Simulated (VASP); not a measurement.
# TlAu3 (Pm-3m) in VASP: vibrations by perturbation theory with PBEsol

Aim: the vibrations by perturbation theory of TlAu3 with PBEsol.

Everything below comes from runs of VASP 6.6.1. Logs are shortened: lines on timing, memory, paths and dates and some standing lists are left out, and cuts for length are marked.

**1. The cell of the first run**

The structure is cubic, space group Pm-3m (No. 221). The conventional cell has a = 4.326 Å, b = 4.326 Å, c = 4.326 Å, α = 90.00°, β = 90.00°, γ = 90.00°. Tl (site symmetry m-3m) has 12 Au at 3.06 Å within 4.0 Å. Within 4.0 Å of Au (site symmetry 4/mmm) lie 4 Tl at 3.06 Å and 8 Au at 3.06 Å.

**2. Vibrations by perturbation theory, PBEsol**

Input file INCAR:

```
ALGO = Normal
EDIFF = 1E-8
ENCUT = 520
GGA = PS
IBRION = 8
ISIF = 2
ISMEAR = -1
LASPH = True
LCHARG = False
LREAL = False
LWAVE = False
NBANDS = 31
NELM = 100
NSW = 1
PREC = Accurate
SIGMA = 0.1
```

Input file KPOINTS:

```
k-points
0
Gamma
  7 7 7
```

Input file POSCAR:

```
TlAu3
1.0
    4.3260800000      0.0000000000      0.0000000000
    0.0000000000      4.3260800000      0.0000000000
    0.0000000000      0.0000000000      4.3260800000
Tl Au
1 3
Direct
    0.0000000000      0.0000000000      0.0000000000
    0.0000000000      0.5000000000      0.5000000000
    0.5000000000      0.0000000000      0.5000000000
    0.5000000000      0.5000000000      0.0000000000
```

Potentials or basis: VASP PAW PBE potentials, release 64 (Tl_d, Au).

Started as:

```sh
> cat potpaw_PBE.64/Tl_d/POTCAR potpaw_PBE.64/Au/POTCAR > POTCAR
> mpirun -np 1 vasp_std > vasp.out
```

OUTCAR:

```text
EDIFF = 1E-8
   ENCUT = 520
   GGA = PS
   IBRION = 8
   ISIF = 2
   ISMEAR = -1
   LASPH = True
   LREAL = False
   NELM = 100
   NSW = 1
   PREC = Accurate

 ion  position               nearest neighbor table
   1  0.000  0.000  0.000-   2 3.06   3 3.06   4 3.06   2 3.06   3 3.06   2 3.06   4 3.06   2 3.06
                             3 3.06   4 3.06   3 3.06   4 3.06
   2  0.000  0.500  0.500-   1 3.06   3 3.06   4 3.06   1 3.06   4 3.06   1 3.06   3 3.06   1 3.06
                             3 3.06   4 3.06   4 3.06   3 3.06
   3  0.500  0.000  0.500-   1 3.06   2 3.06   4 3.06   1 3.06   4 3.06   2 3.06   4 3.06   4 3.06
                             1 3.06   2 3.06   1 3.06   2 3.06
   4  0.500  0.500  0.000-   1 3.06   2 3.06   3 3.06   2 3.06   3 3.06   1 3.06   3 3.06   3 3.06
                             1 3.06   2 3.06   2 3.06   1 3.06

  LATTYP: Found a simple cubic cell.
 ALAT       =     4.3260800000

  Lattice vectors:

 A1 = (   4.3260800000,   0.0000000000,   0.0000000000)
 A2 = (   0.0000000000,   4.3260800000,   0.0000000000)
 A3 = (   0.0000000000,   0.0000000000,   4.3260800000)

Analysis of symmetry for initial positions (statically):
=====================================================================
 Subroutine PRICEL returns:
 Original cell was already a primitive cell.

 Routine SETGRP: Setting up the symmetry group for a
 simple cubic supercell.

 Subroutine GETGRP returns: Found 48 space group operations
 (whereof 48 operations were pure point group operations)
 out of a pool of 48 trial point group operations.

The static configuration has the point symmetry O_h .

Analysis of symmetry for dynamics (positions and initial velocities):
=====================================================================
 Subroutine PRICEL returns:
 Original cell was already a primitive cell.

 Routine SETGRP: Setting up the symmetry group for a
 simple cubic supercell.

 Subroutine GETGRP returns: Found 48 space group operations
 (whereof 48 operations were pure point group operations)
 out of a pool of 48 trial point group operations.

The dynamic configuration has the point symmetry O_h .

 Subroutine INISYM returns: Found 48 space group operations
 (whereof 48 operations are pure point group operations),
 and found     1 'primitive' translations

----------------------------------------------------------------------------------------

                                     Primitive cell

  volume of cell :      80.9624

  direct lattice vectors                    reciprocal lattice vectors
     4.326080000  0.000000000  0.000000000     0.231156151  0.000000000  0.000000000
     0.000000000  4.326080000  0.000000000     0.000000000  0.231156151  0.000000000
     0.000000000  0.000000000  4.326080000     0.000000000  0.000000000  0.231156151

  length of vectors
     4.326080000  4.326080000  4.326080000     0.231156151  0.231156151  0.231156151

  position of ions in fractional coordinates (direct lattice)
     0.000000000  0.000000000  0.000000000
     0.000000000  0.500000000  0.500000000
     0.500000000  0.000000000  0.500000000
     0.500000000  0.500000000  0.000000000

  ion indices of the primitive-cell ions
[... 130 lines left out ...]
      1      -3.6286      2.00000
      2      -3.6286      2.00000
      3      -3.5461      2.00000
      4      -3.5461      2.00000
      5      -3.5461      2.00000
      6      -2.0190      2.00000
[... 669 lines left out ...]
     30      20.2923      0.00000
     31      20.3242      0.00000

------------------------ aborting loop because EDIFF is reached ----------------------------------------

  FORCE on cell =-STRESS in cart. coord.  units (eV):
  Direction    XX          YY          ZZ          XY          YZ          ZX
  --------------------------------------------------------------------------------------
  -------------------------------------------------------------------------------------
  Total       -3.8900828     -3.8900828     -3.8900828      0.0000000      0.0000000     -0.0000000
  in kB      -76.9813967    -76.9813967    -76.9813967      0.0000000      0.0000000     -0.0000000
  external PRESSURE =     -76.9813967 kB  Pullay stress =       0.0000000 kB

 VOLUME and BASIS-vectors are now :
 -----------------------------------------------------------------------------
  energy-cutoff  :      520.00
  volume of cell :       80.96
      direct lattice vectors                 reciprocal lattice vectors
     4.326080000  0.000000000  0.000000000     0.231156151  0.000000000  0.000000000
     0.000000000  4.326080000  0.000000000     0.000000000  0.231156151  0.000000000
     0.000000000  0.000000000  4.326080000     0.000000000  0.000000000  0.231156151

 POSITION                                       TOTAL-FORCE (eV/Angst)
 -----------------------------------------------------------------------------------
      0.00000      0.00000      0.00000         0.000000      0.000000      0.000000
      0.00000      2.16304      2.16304         0.000000      0.000000      0.000000
      2.16304      0.00000      2.16304         0.000000      0.000000      0.000000
      2.16304      2.16304      0.00000         0.000000      0.000000      0.000000
 -----------------------------------------------------------------------------------
    total drift:                                0.000000     -0.000000     -0.000000

  FREE ENERGIE OF THE ION-ELECTRON SYSTEM (eV)
  ---------------------------------------------------
  free  energy   TOTEN  =       -13.8315128709 eV

  energy  without entropy=      -13.7796965924  energy(sigma->0) =      -13.80560473

[... ionic steps 2 to 3 ...]

--------------------------------------- Ionic step        4  -------------------------------------------

------------------------ aborting loop because EDIFF is reached ----------------------------------------

[... ionic steps 5 to 6 ...]

--------------------------------------- Ionic step        7  -------------------------------------------

------------------------ aborting loop because EDIFF is reached ----------------------------------------

--------------------------------------- Ionic step        8  -------------------------------------------

 Free energy of the ion-electron system (eV)
  ---------------------------------------------------
  ---------------------------------------------------
  free energy    TOTEN  =        -0.29549877 eV

  energy without entropy =       -0.29549877

------------------------ aborting loop because EDIFF is reached ----------------------------------------

 INTERNAL STRAIN TENSOR  FOR ION    2  DIRECTION 2   (eV/Angst):
 -----------------------------------------------------------------------------
    -0.00324  0.00000  0.00000
     0.00000  0.00699  0.00000
     0.00000  0.00000  0.02524

 INTERNAL STRAIN TENSOR FOR ION    4 for displacements in x,y,z  (eV/Angst):
          X           Y           Z          XY          YZ          ZX
  --------------------------------------------------------------------------------
  x     0.00000     0.00000     0.00000     0.00000     0.00000     0.00000
  y     0.00000     0.00000     0.00000     0.00000     0.00000     0.00000
  z     0.00000     0.00000     0.00000     0.00000     0.00000     0.00000

 SECOND DERIVATIVES (NOT SYMMETRIZED)
 ------------------------------------
               1X          1Y          1Z          2X          2Y          2Z          3X          3Y          3Z          4X          4Y          4Z
  1X    -2.953083   -0.000000    0.000000   -0.901369    0.000000   -0.000000    1.927226    0.000000    0.000000    1.927226   -0.000000   -0.000000
  1Y    -0.000000   -2.953083    0.000000   -0.000000    1.927226    0.000000   -0.000000   -0.901369   -0.000000   -0.000000    1.927226    0.000000
  1Z    -0.000000   -0.000000   -2.953083    0.000000   -0.000000    1.927226   -0.000000    0.000000    1.927226    0.000000   -0.000000   -0.901369
  2X    -0.897650    0.000000   -0.000000   -0.816835    0.000000    0.000000    0.857243    0.000000   -0.000000    0.857243    0.000000    0.000000
  2Y     0.000000    1.929344    0.000000    0.000000   -1.599977    0.000000    0.000000    0.857799    0.000000    0.000000   -1.187167    0.000000
  2Z     0.000000    0.000000    1.929344    0.000000    0.000000   -1.599977    0.000000    0.000000   -1.187167    0.000000    0.000000    0.857799
  3X     1.929344    0.000000    0.000000    0.857799    0.000000    0.000000   -1.599977    0.000000    0.000000   -1.187167    0.000000    0.000000
  3Y     0.000000   -0.897650   -0.000000    0.000000    0.857243   -0.000000    0.000000   -0.816835    0.000000    0.000000    0.857243    0.000000
  3Z     0.000000    0.000000    1.929344    0.000000    0.000000   -1.187167    0.000000    0.000000   -1.599977    0.000000    0.000000    0.857799
  4X     1.929344    0.000000    0.000000    0.857799    0.000000    0.000000   -1.187167    0.000000    0.000000   -1.599977    0.000000    0.000000
  4Y     0.000000    1.929344    0.000000    0.000000   -1.187167    0.000000    0.000000    0.857799    0.000000    0.000000   -1.599977    0.000000
  4Z     0.000000    0.000000   -0.897650    0.000000    0.000000    0.857243    0.000000    0.000000    0.857243    0.000000    0.000000   -0.816835

 Eigenvectors and eigenvalues of the dynamical matrix
 ----------------------------------------------------

   1 f  =    2.711185 THz    17.034878 2PiTHz   90.435397 cm-1    11.212555 meV
             X         Y         Z           dx          dy          dz
      0.000000  0.000000  0.000000    -0.073410    0.608322    0.282038
      0.000000  2.163040  2.163040    -0.030357   -0.435884   -0.202090
      2.163040  0.000000  2.163040     0.052601    0.251560   -0.202090
      2.163040  2.163040  0.000000     0.052601   -0.435884    0.116631
[... 71 lines left out ...]
  12 f/i=    0.002287 THz     0.014371 2PiTHz    0.076292 cm-1     0.009459 meV
             X         Y         Z           dx          dy          dz
      0.000000  0.000000  0.000000     0.335755    0.035772    0.380298
      0.000000  2.163040  2.163040     0.327177    0.035020    0.372309
      2.163040  0.000000  2.163040     0.328702    0.034858    0.372309
      2.163040  2.163040  0.000000     0.328702    0.035020    0.370583

--------------------------------------------------------------------------------------------------------

 ELASTIC MODULI CONTR FROM IONIC RELAXATION (kBar)
 Direction    XX          YY          ZZ          XY          YZ          ZX
 --------------------------------------------------------------------------------
 XX           0.0000      0.0000      0.0000      0.0000      0.0000      0.0000
 YY           0.0000      0.0000      0.0000      0.0000      0.0000      0.0000
 ZZ           0.0000      0.0000      0.0000      0.0000      0.0000      0.0000
 XY           0.0000      0.0000      0.0000      0.0000      0.0000      0.0000
 YZ           0.0000      0.0000      0.0000      0.0000      0.0000      0.0000
 ZX           0.0000      0.0000      0.0000      0.0000      0.0000      0.0000
 --------------------------------------------------------------------------------
```

Wall time 7.5 min (1 thread of AMD EPYC 7R13, shared host); peak memory 0.42 GiB.

What came out:

```yaml
Highest_phonon_frequency_at_Γ: 90 cm⁻¹
```

Phonon frequencies in cm⁻¹ (negative: imaginary):
```csv
q point,frequencies
"(0.000, 0.000, 0.000)",0 0 0 24 24 24 27 27 27 90 90 90
```

Caveat: the cell stands under pressure or tension, which shifts response properties; the PAW data sets were made with another functional, which shifts forces and pressure a little; spin-orbit coupling is left out, which moves the levels of the heavy elements.
